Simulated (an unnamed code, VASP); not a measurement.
# Mg (Magnesium): VASP beside the unnamed code

Aim: how closely do two programs agree when they are given the same cell, functional and k mesh? The cell is taken from a series of runs on this material, whose earlier steps may have relaxed, scaled, displaced or heated it; both programs get it as it stands.

Calculated with the unnamed code; plane waves, with VASP 6.6.1 beside it; PBE.

### 1. Set-up

Symmetry: P6_3/mmc, No. 194, hexagonal system. The conventional cell has a = 3.211 Å, b = 3.211 Å, c = 5.141 Å, α = 90.00°, β = 90.00°, γ = 120.00°. Mg has 12 Mg at 3.17 to 3.21 Å nearest.

### 2. The unnamed code: relaxation of cell and atoms, PBE

Unnamed-code runs on norm-conserving files, of PseudoDojo where its log says so.

The relaxed volume is the usual yardstick between codes: in a stiff, nearly cubic crystal its relative difference is about their pressure difference at one cell divided by the bulk modulus.

input.yaml reads:

```yaml
crystal:
  lattice:
    - [3.2112818514, 0.0, 0.0]
    - [-1.6056409257, 2.781051662, 0.0]
    - [0.0, 0.0, 5.1406197216]
  atoms:
    - { symbol: Mg, position: [0.3333333333, 0.6666666667, 0.25] }
    - { symbol: Mg, position: [0.6666666667, 0.3333333333, 0.75] }
kpoints:
  mp_grid: { grid: [12, 12, 6] }
hamiltonian:
  xc: pbe
  pseudopotentials: { kind: nc, accuracy: standard }
scf:
  occupations: { method: methfessel_paxton, width: 0.2 }
output:
  forces: true
  stress: true
  eigenvalues: true
relax:
  adjacent_minimum: "off"
  f_tol: 0.001
  max_steps: 60
  cell: { stress_tol: 0.01 }
```

On the command line:

```bash
$ dft run input.yaml --threads 16 --pin off --max-ram 92160MiB --backend cuda --events-out ev --progress --plain --runs-dir out --max-vram 78GiB
```

Numbers of over 12 decimals in the logs are rounded to 6 here.

Output:

```text
Engine: dft, aarch64-unknown-linux-gnu
Pseudopotentials: kind: nc
Pseudopotential: Mg, nc, valence charge 10, recommended cutoff 1142.878222 eV (normal), Mg.nc.paw (PseudoDojo's, or run here from an input of PseudoDojo's; its table is named by hamiltonian.pseudopotentials.accuracy)
Functional definition: PBE
  parameter kappa = 0.804
  parameter beta = 0.066725
  exchange = pbe_x(kappa = kappa, mu = beta*pi^2/3)
  correlation = pbe_c(beta = beta)
[...]
Crystal: 2 atoms, lattice volume = 45.910 Å³
Basis set: ecut = 1142.878222 eV, 4031 PW (Γ), exchange–correlation on 72×72×120 points (8 copies of the dense FFT grid, shifted against one another)
Bands: 14, of which v1, the nominal top of the filled ones, is band 10 counted from 1 (9 counted from 0)
Symmetry: 24 space group operations
Space group: P63/mmc (ITA 194), of the structure as read, at distance tolerance 3.6e-5 Å
k-points: 76 of 864
Non-local potential: Mg, projectors of the file, l = 0: 2, l = 1: 2
Initial density: superposition of atomic densities (chi_scale 0.1, normalization cell)
Initial wavefunctions: pseudopotential atomic-orbital guess
[...]
Functional: x = pbe(κ = 0.804, μ = 0.219515), c = pbe(β = 0.066725)
SCF iter   1: F=—  HF=-3232.529401 eV  |F-HF|=—  |Δ(HF+E_count)|=         —  Δρ=1.45e-2  dr2=1.03e-1  ethr=3.10e-3  ⟨swp⟩=5.3  Hψ=6096  notcnv=0
preconditioner: auto → none  [metal: Δε(μ)=0.073 eV  Ē_g=6.919 eV  σ=0.200 eV  W_gap=0.30  n_scr=8 (ndim 8)  ℏωp=11.0 eV  f_vac=0.000  D(μ)=0.96/eV (n_scr^D=2)  sad-step TF]
SCF iter   2: F=—  HF=-3232.524899 eV  |F-HF|=—  |Δ(HF+E_count)|=   4.50e-3  S|Δr|=    0.00e0  Δρ=9.91e-3  dr2=5.23e-2  ethr=5.13e-4  ⟨swp⟩=1.0  Hψ=1672  notcnv=0
[...]
SCF iter   6: F=-3232.515197 eV  HF=-3232.515197 eV  |F-HF|=3.27e-10  |Δ(HF+E_count)|=   5.54e-8  S|Δr|=    0.00e0  Δρ=2.68e-6  dr2=8.35e-10  ethr=5.00e-10  ⟨swp⟩=7.1  Hψ=7077  notcnv=0
SCF 1 converged in 6 iterations: F = -3232.515197 eV  dr2 = 8.35e-10
relax step   1: F+E_penalty+E_count = -3232.51519651 eV  Δ(F+E_penalty+E_count) = +0.000e0 eV  max|allowed force component| = 1.110e-16 eV/Å  Δτ_max = 0.0000 Å  P = +0.026 GPa  Ω = 45.910 Å³  (6 SCF iters, dr2 threshold 1.00e-7 eV, accepted)
[...]
relax step   2: F+E_penalty+E_count = -3232.51522958 eV  Δ(F+E_penalty+E_count) = -3.307e-5 eV  max|allowed force component| = 4.626e-17 eV/Å  Δτ_max = 0.0000 Å  P = +0.005 GPa  Ω = 45.936 Å³  energy of the carried Pulay correction = -4.857e-6 eV  (3 SCF iters, dr2 threshold 4.07e-8 eV, accepted)
[...]
relax step   3: F+E_penalty+E_count = -3232.51524031 eV  Δ(F+E_penalty+E_count) = -1.073e-5 eV  max|allowed force component| = 6.014e-17 eV/Å  Δτ_max = 0.0000 Å  P = +0.007 GPa  Ω = 45.932 Å³  energy of the carried Pulay correction = -4.010e-6 eV  (3 SCF iters, dr2 threshold 6.98e-9 eV, accepted)
[...]
relax step   4: F+E_penalty+E_count = -3232.51524382 eV  Δ(F+E_penalty+E_count) = -3.510e-6 eV  max|allowed force component| = 3.238e-17 eV/Å  Δτ_max = 0.0000 Å  P = +0.007 GPa  Ω = 45.932 Å³  stress off target by 8.00e-3 GPa  SCF on the basis re-selected at this cell (its energy is not comparable with the rows above)  (4 SCF iters)
basis re-selected at this cell: Δ(F+E_penalty+E_count) = -3.510e-6 eV, ΔP = +0.000 GPa vs the last step (what re-selecting the basis moved, of the pressure what is left beyond the Pulay correction that the steps carried, after the strain that the cell walked since its last selection, with what the two solves' SCF thresholds leave and, on support functions, any second-order correction that the steps lacked; it is no m [...]
SCF converged after 4 iterations
Stability not checked: this state was not tested for a lower state beside it, because cold or Methfessel-Paxton smearing, or corrected tetrahedra, fill the levels in a way that the test cannot read (fill_not_monotonic; see scf.lower_state_search)
Free energy (F): -3232.515244 eV
Harris-Foulkes:  -3232.515244 eV  (|F-HF|=1.36e-12)
Internal energy: -3232.513081 eV  (E = F + TS)
E sigma→0 (E₀):  -3232.514703 eV
Entropy (-TS):   -0.002163 eV (-1.081 meV/atom)
Fermi energy:    5.543101 eV
--- Per-component energies (eV) ---
  E_band       = -716.879350
  E_kinetic    = 1846.323147
  E_local      = -3384.005231  (includes V_loc(G=0)·N_el)
  E_nonlocal   = -982.110740
  E_hartree    = 1181.260476
  E_xc         = -430.931113
  E_vxc        = -559.607484  (∫ρ·V_xc dr)
  E_ewald      = -1463.049618
  E_smearing   = -0.002163  (= −TS)
  E_closure    = 0.000000  (closes the sum)
  Σ components = -3232.515244   (vs F -3232.515244, Δ=0.00e0)
--- Forces (eV/Å), atoms counted from 1 ---
  atom   1  Mg     0.00000000     0.00000000     0.00000000
  atom   2  Mg     0.00000000    -0.00000000     0.00000000
  max |Σ_I F_I| component: 9.25e-18 eV/Å
--- Stress (GPa, compression-positive) ---
        0.008002      -0.000000       0.000000
       -0.000000       0.008002       0.000000
        0.000000       0.000000       0.005189
  P = ⅓ Tr σ = 0.0071 GPa (0.071 kbar)
--- Band table (eV; the first three rows and the last of 76) ---
  k-point 0: bands = [... 6 lower, -37.1987, -37.1987, -1.3355, 3.9736, 4.4598, 16.4769, 16.4769, 16.5303]
  k-point 1: bands = [... 6 lower, -37.1990, -37.1990, -1.1772, 2.5358, 6.1713, 16.1587, 16.6048, 16.6048]
  k-point 2: bands = [... 6 lower, -37.2000, -37.2000, -0.7040, 1.1632, 8.3642, 13.4696, 16.9551, 16.9551]
  k-point 75: bands = [... 6 lower, -37.2057, -37.2057, 5.7740, 5.7740, 6.2659, 6.2659, 7.1091, 7.1091]
--- Relaxed structure (3 steps of the walk, 3 accepted, 1 SCFs on fresh bases) ---
  F+E_penalty+E_count = -3232.51524382 eV   max|allowed force component| = 3.238e-17 eV/Å   (the final SCF, on the basis selected at the relaxed cell)
  cell:  # Å, volume = 45.9320 Å³
    - [3.208364, 0.0, 0.0]
    - [-1.604182, 2.778525, 0.0]
    - [0.0, 0.0, 5.152497]
  atoms:
    - { symbol: Mg, position: [0.333333, 0.666667, 0.250000] }
    - { symbol: Mg, position: [0.666667, 0.333333, 0.75] }
```

The job ended after 2.9 s (1 × NVIDIA GB200 (shared by up to 2 runs) with 16 threads of Arm Neoverse V2, shared host; peak memory 1 GiB).

The column dr2 measures how far the density is from self-consistency, as an energy; F and HF (Harris–Foulkes) agree once it is small.

### 3. VASP: relaxation of cell and atoms, PBE

The same cell, functional, mesh and smearing now go to VASP, with its own data sets.

Lines of VASP's logs that name or quote its potential files are left out.

INCAR reads:

```
SYSTEM = Mg
PREC = Accurate
ENCUT = 600
EDIFF = 1E-07
NELM = 120
ISMEAR = 1
SIGMA = 0.2
LREAL = .FALSE.
ALGO = Normal
GGA = PE
NBANDS = 8
LORBIT = 11
LWAVE = .FALSE.
LCHARG = .FALSE.
ISIF = 3
IBRION = 2
NSW = 80
EDIFFG = -0.005
LASPH = .TRUE.
GGA_COMPAT = .FALSE.
NELMIN = 4
KPAR = 2
```

POSCAR reads:

```
Mg
1.0
    3.2112820000      0.0000000000      0.0000000000
   -1.6056410000      2.7810520000      0.0000000000
    0.0000000000      0.0000000000      5.1406200000
Mg
2
Direct
    0.3333331534      0.6666664868      0.2500000000
    0.6666664868      0.3333331534      0.7500000000
```

KPOINTS reads:

```
Automatic mesh
0
Gamma
12 12 6
0 0 0
```

Potentials, in the order of the species: Mg (PBE family, release 64).

On the command line:

```bash
$ mpirun -np 2 vasp_std
```

Output:

```text
[banner, memory and clock lines left out]
running    2 mpi-ranks, on    1 nodes
 distrk:  each k-point on    1 cores,    2 groups
 distr:  one band on    1 cores,    1 groups

 POSCAR found type information on POSCAR Mg
 POSCAR found :  1 types and       2 ions
 LDA part: xc-table for (Slater+PW92), standard interpolation
 POSCAR, INCAR and KPOINTS ok, starting setup
 FFT: planning ... GRIDC
 FFT: planning ... GRID_SOFT
 FFT: planning ... GRID
 WAVECAR not read
 entering main loop
       N       E                     dE             d eps       ncg     rms          rms(c)
DAV:   1    -0.207640862605E+00   -0.20764E+00   -0.14563E+03  1216   0.401E+02
DAV:   2    -0.301410668141E+01   -0.28065E+01   -0.26979E+01  1632   0.232E+01
DAV:   3    -0.303023605259E+01   -0.16129E-01   -0.16127E-01  1600   0.228E+00
DAV:   4    -0.303028329925E+01   -0.47247E-04   -0.47247E-04  1808   0.106E-01
DAV:   5    -0.303028346469E+01   -0.16544E-06   -0.16571E-06  1632   0.429E-03    0.960E-01
DAV:   6    -0.302420331425E+01    0.60802E-02   -0.61290E-04  1512   0.222E-01    0.615E-01
DAV:   7    -0.301675534573E+01    0.74480E-02   -0.23892E-03  1320   0.385E-01    0.341E-02
DAV:   8    -0.301676802743E+01   -0.12682E-04   -0.14508E-05  1896   0.263E-02    0.763E-03
DAV:   9    -0.301676677446E+01    0.12530E-05   -0.12335E-06  1408   0.593E-03    0.622E-04
DAV:  10    -0.301676653689E+01    0.23757E-06   -0.47168E-09  1248   0.493E-04    0.134E-04
DAV:  11    -0.301676651073E+01    0.26166E-07   -0.50597E-10   824   0.168E-04
   1 F= -.30167665E+01 E0= -.30161244E+01  d E =-.301677E+01
[...]
2 F= -.30168527E+01 E0= -.30161772E+01  d E =-.861861E-04
[...]
3 F= -.30168658E+01 E0= -.30161736E+01  d E =-.992562E-04
[...]
4 F= -.30168659E+01 E0= -.30161722E+01  d E =-.993747E-04
[...]
5 F= -.30168748E+01 E0= -.30161648E+01  d E =-.893681E-05
 trial-energy change:   -0.000009  1 .order   -0.000009   -0.000012   -0.000006
 step:   2.5497(harm=  2.5497)  dis= 0.00000  next Energy=    -3.016879 (dE=-0.132E-04)
 bond charge predicted
       N       E                     dE             d eps       ncg     rms          rms(c)
DAV:   1    -0.301687910761E+01   -0.42878E-05   -0.50928E-05  1544   0.295E-02    0.270E-03
DAV:   2    -0.301687900474E+01    0.10286E-06   -0.22311E-07  1320   0.301E-03    0.171E-03
DAV:   3    -0.301687888071E+01    0.12403E-06   -0.57507E-08  1064   0.991E-04    0.342E-05
DAV:   4    -0.301687888317E+01   -0.24558E-08   -0.12619E-09   648   0.232E-04
   6 F= -.30168789E+01 E0= -.30161484E+01  d E =-.129977E-04
 curvature:  -1.38 expect dE=-0.515E-08 dE for cont linesearch -0.766E-09
 trial: gam= 0.00250 g(F)=  0.236E-46 g(S)=  0.373E-08 ort =-0.789E-07 (trialstep = 0.140E+01)
 search vector abs. value=  0.350E-08
 reached required accuracy - stopping structural energy minimisation
```

OUTCAR, selected parts (step 3):

```text
ion  position               nearest neighbor table
   1  0.333  0.667  0.250-   2 3.17   2 3.17   2 3.17   2 3.17   2 3.17   2 3.17
   2  0.667  0.333  0.750-   1 3.17   1 3.17   1 3.17   1 3.17   1 3.17   1 3.17

  LATTYP: Found a hexagonal cell.
 ALAT       =     3.2112820000
 C/A-ratio  =     1.6007999297

 Subroutine GETGRP returns: Found 24 space group operations
 (whereof 12 operations were pure point group operations)

The static configuration has the point symmetry D_3d.
 The point group associated with its full space group is D_6h.

 Found     76 irreducible k-points:

   k-points           NKPTS =     76   k-points in BZ     NKDIM =     76   number of bands    NBANDS=      8

   dimension x,y,z NGX =    28 NGY =   28 NGZ =   42
   dimension x,y,z NGXF=    56 NGYF=   56 NGZF=   84

   ENCUT  =  600.0 eV  44.10 Ry    6.64 a.u.   6.41  6.41 10.27*2*pi/ulx,y,z

   NELECT =       4.0000    total number of electrons

 k-points in reciprocal lattice and weights: Automatic mesh
   0.00000000  0.00000000  0.00000000       0.001
   0.08333333 -0.00000000  0.00000000       0.007
   0.16666667 -0.00000000  0.00000000       0.007
   0.25000000 -0.00000000  0.00000000       0.007
   0.33333333 -0.00000000  0.00000000       0.007
   0.41666667 -0.00000000  0.00000000       0.007
   0.50000000 -0.00000000  0.00000000       0.003
   0.08333333  0.08333333  0.00000000       0.007
   0.16666667  0.08333333  0.00000000       0.014
[...]
0.33333333  0.25000000  0.50000000       0.014
   0.33333333  0.33333333  0.50000000       0.002

 average (electrostatic) potential at core
       1 -39.2014       2 -39.2014

 E-fermi :   2.5940

 k-point     1 :       0.0000    0.0000    0.0000
  band No.  band energies     occupation
      1      -4.2949      2.00000
      2       1.0193      2.00000
      3       1.5128      2.00000
      4      13.4979      0.00000
      5      13.4979      0.00000
      6      13.5927      0.00000
      7      13.5927      0.00000
      8      14.5530      0.00000

 k-point     2 :       0.0833   -0.0000    0.0000
  band No.  band energies     occupation
      1      -4.1589      2.00000
      2       1.1434      2.00000
      3       1.6448      2.00000
      4      11.2311      0.00000
      5      12.2908      0.00000
      6      13.1222      0.00000
      7      14.9907      0.00000
      8      15.5004      0.00000

 k-point     3 :       0.1667   -0.0000    0.0000
  band No.  band energies     occupation
      1      -3.7519      2.00000
      2       1.5160      2.00000
      3       2.0354      2.00057
      4       8.7184      0.00000
      5      11.2630      0.00000
      6      11.9156      0.00000
      7      13.4886      0.00000
      8      14.4866      0.00000

  Total        0.0002779      0.0002779     -0.0000067      0.0000000      0.0000000      0.0000000
  in kB        0.0097339      0.0097339     -0.0002362      0.0000000      0.0000000      0.0000000
  external PRESSURE =       0.0064105 kB  Pullay stress =       0.0000000 kB

  energy-cutoff  :      600.00
  volume of cell :       45.75
      direct lattice vectors                 reciprocal lattice vectors
     3.204034376 -0.000000000  0.000000000     0.312106514  0.180194766 -0.000000000
    -1.602017188  2.774775372  0.000000000     0.000000000  0.360389533  0.000000000
     0.000000000 -0.000000000  5.145581098    -0.000000000 -0.000000000  0.194341510

 POSITION                                       TOTAL-FORCE (eV/Angst)
 -----------------------------------------------------------------------------------
     -0.00000      1.84985      1.28640        -0.000000      0.000000     -0.000000
      1.60202      0.92492      3.85919         0.000000     -0.000000      0.000000
 -----------------------------------------------------------------------------------
    total drift:                               -0.000005     -0.000008     -0.000000

  FREE ENERGIE OF THE ION-ELECTRON SYSTEM (eV)
  ---------------------------------------------------
  free  energy   TOTEN  =        -3.0168788832 eV

  energy  without entropy=       -3.0146874450  energy(sigma->0) =       -3.01614840

 reached required accuracy - stopping structural energy minimisation

 total charge
# of ion       s       p       d       tot
------------------------------------------
    1        0.209   0.127   0.012   0.347
    2        0.209   0.127   0.012   0.347
--------------------------------------------------
tot          0.418   0.253   0.023   0.694

[... 3 further parts left out ...]
```

CONTCAR:

```
Mg
   1.00000000000000
     3.2040343759841168   -0.0000000000000000    0.0000000000000000
    -1.6020171879920584    2.7747753720685653    0.0000000000000000
     0.0000000000000000   -0.0000000000000000    5.1455810978799894
  Mg
     2
Direct
     0.3333331533999981    0.6666664867999970    0.2500000000000000
     0.6666664867999970    0.3333331533999981    0.7500000000000000
```

The run keeps the 24 symmetry operations of its start, so it cannot find a distortion of lower symmetry.

### 4. Side by side

Known differences besides the potentials themselves: the data sets hold 20 valence electrons in the unnamed code (on norm-conserving files, of PseudoDojo where its log says so) and 4 in VASP; the cutoff is 1142.88 eV in the unnamed code and 600 eV in VASP; the unnamed code adds a Pulay correction to the stress that steers its cell, VASP none. Total energies have different zeros and are not compared.

The two programs side by side:

```tsv
quantity	unnamed code	VASP	difference
volume (Å³)	45.93	45.75	+0.41 %
edge a after relaxation, in the typed setting (Å)	3.208	3.204	+0.14 %
edge c after relaxation, in the typed setting (Å)	5.152	5.146	+0.13 %
```

### 5. Summary of results

| Property | Result |
| --- | --- |
| difference in volume (relaxation of cell and atoms, PBE) | 0.41 % |

What this shows: The difference in volume is 0.41 % (relaxation of cell and atoms, PBE), within the 1.2 % picked in this series as the mark of a large difference, as far as the stopping tolerances let one tell. The data sets hold unlike numbers of valence electrons (20 in the unnamed code and 4 in VASP), so part of the differences may come from the potentials. 3 further pairs of this series are not shown here. Such differences can come from data sets, numerical settings and the points named under the comparisons, not from the functional's error against experiment.

[Lines on the potential files, build, host, timing and source positions are cut from VASP's logs without a mark.]

[Logs are printed without paths, hosts, clocks, repeated set-up lines and the standing remarks that a program may print on its own settings, such as how far it seeks lower states.]

[Hosts, paths, dates, database ids (printed as entryN), source tags and the programs' standing remarks are cut or masked in the printed files.]

[VASP runs that did not converge can be left out without a line of their own.]
